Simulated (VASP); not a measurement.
MgPd, 2 atoms in the cell. The structure is cubic, space group Pm-3m (No. 221). The conventional cell has a = 3.187 Å, b = 3.187 Å, c = 3.187 Å, α = 90.00°, β = 90.00°, γ = 90.00°. Around Mg (site symmetry m-3m) lie 8 Pd at 2.76 Å. Pd (site symmetry m-3m) has 8 Mg at 2.76 Å as nearest neighbours.  The cell isn't the ideal one: cell and atoms relaxed from 1.04 times the given volume.

- Program: VASP 6.6.1
- Task: single point
- Functional: PBE
- Potentials or basis: VASP PAW PBE potentials, release 64 (Mg, Pd)
- Cutoff: 520 eV
- k mesh: 10 × 10 × 10
- Occupations: fermi-dirac, width 0.05 eV
- Spin: no spin polarisation
- Dipole correction: no
- Further INCAR settings: ALGO = Fast; EDIFF = 1e-06; NBANDS = 13

Potentials or basis: VASP PAW PBE potentials, release 64 (Mg, Pd).

Command:

```console
$ cat potpaw_PBE.64/Mg/POTCAR potpaw_PBE.64/Pd/POTCAR > POTCAR
$ mpirun -np 1 vasp_std > vasp.out
```

Hardware: 1 thread of Intel(R) Xeon(R) Platinum 8375C CPU @ 2.90GHz (Ice Lake), on a shared host.

Estimate the wall time of this run.

It took 7.9 s on 1 thread of Intel(R) Xeon(R) Platinum 8375C CPU @ 2.90GHz (Ice Lake), with other jobs on the host, peak memory 0.15 GiB. Counts: scf iterations 12, k points 56.
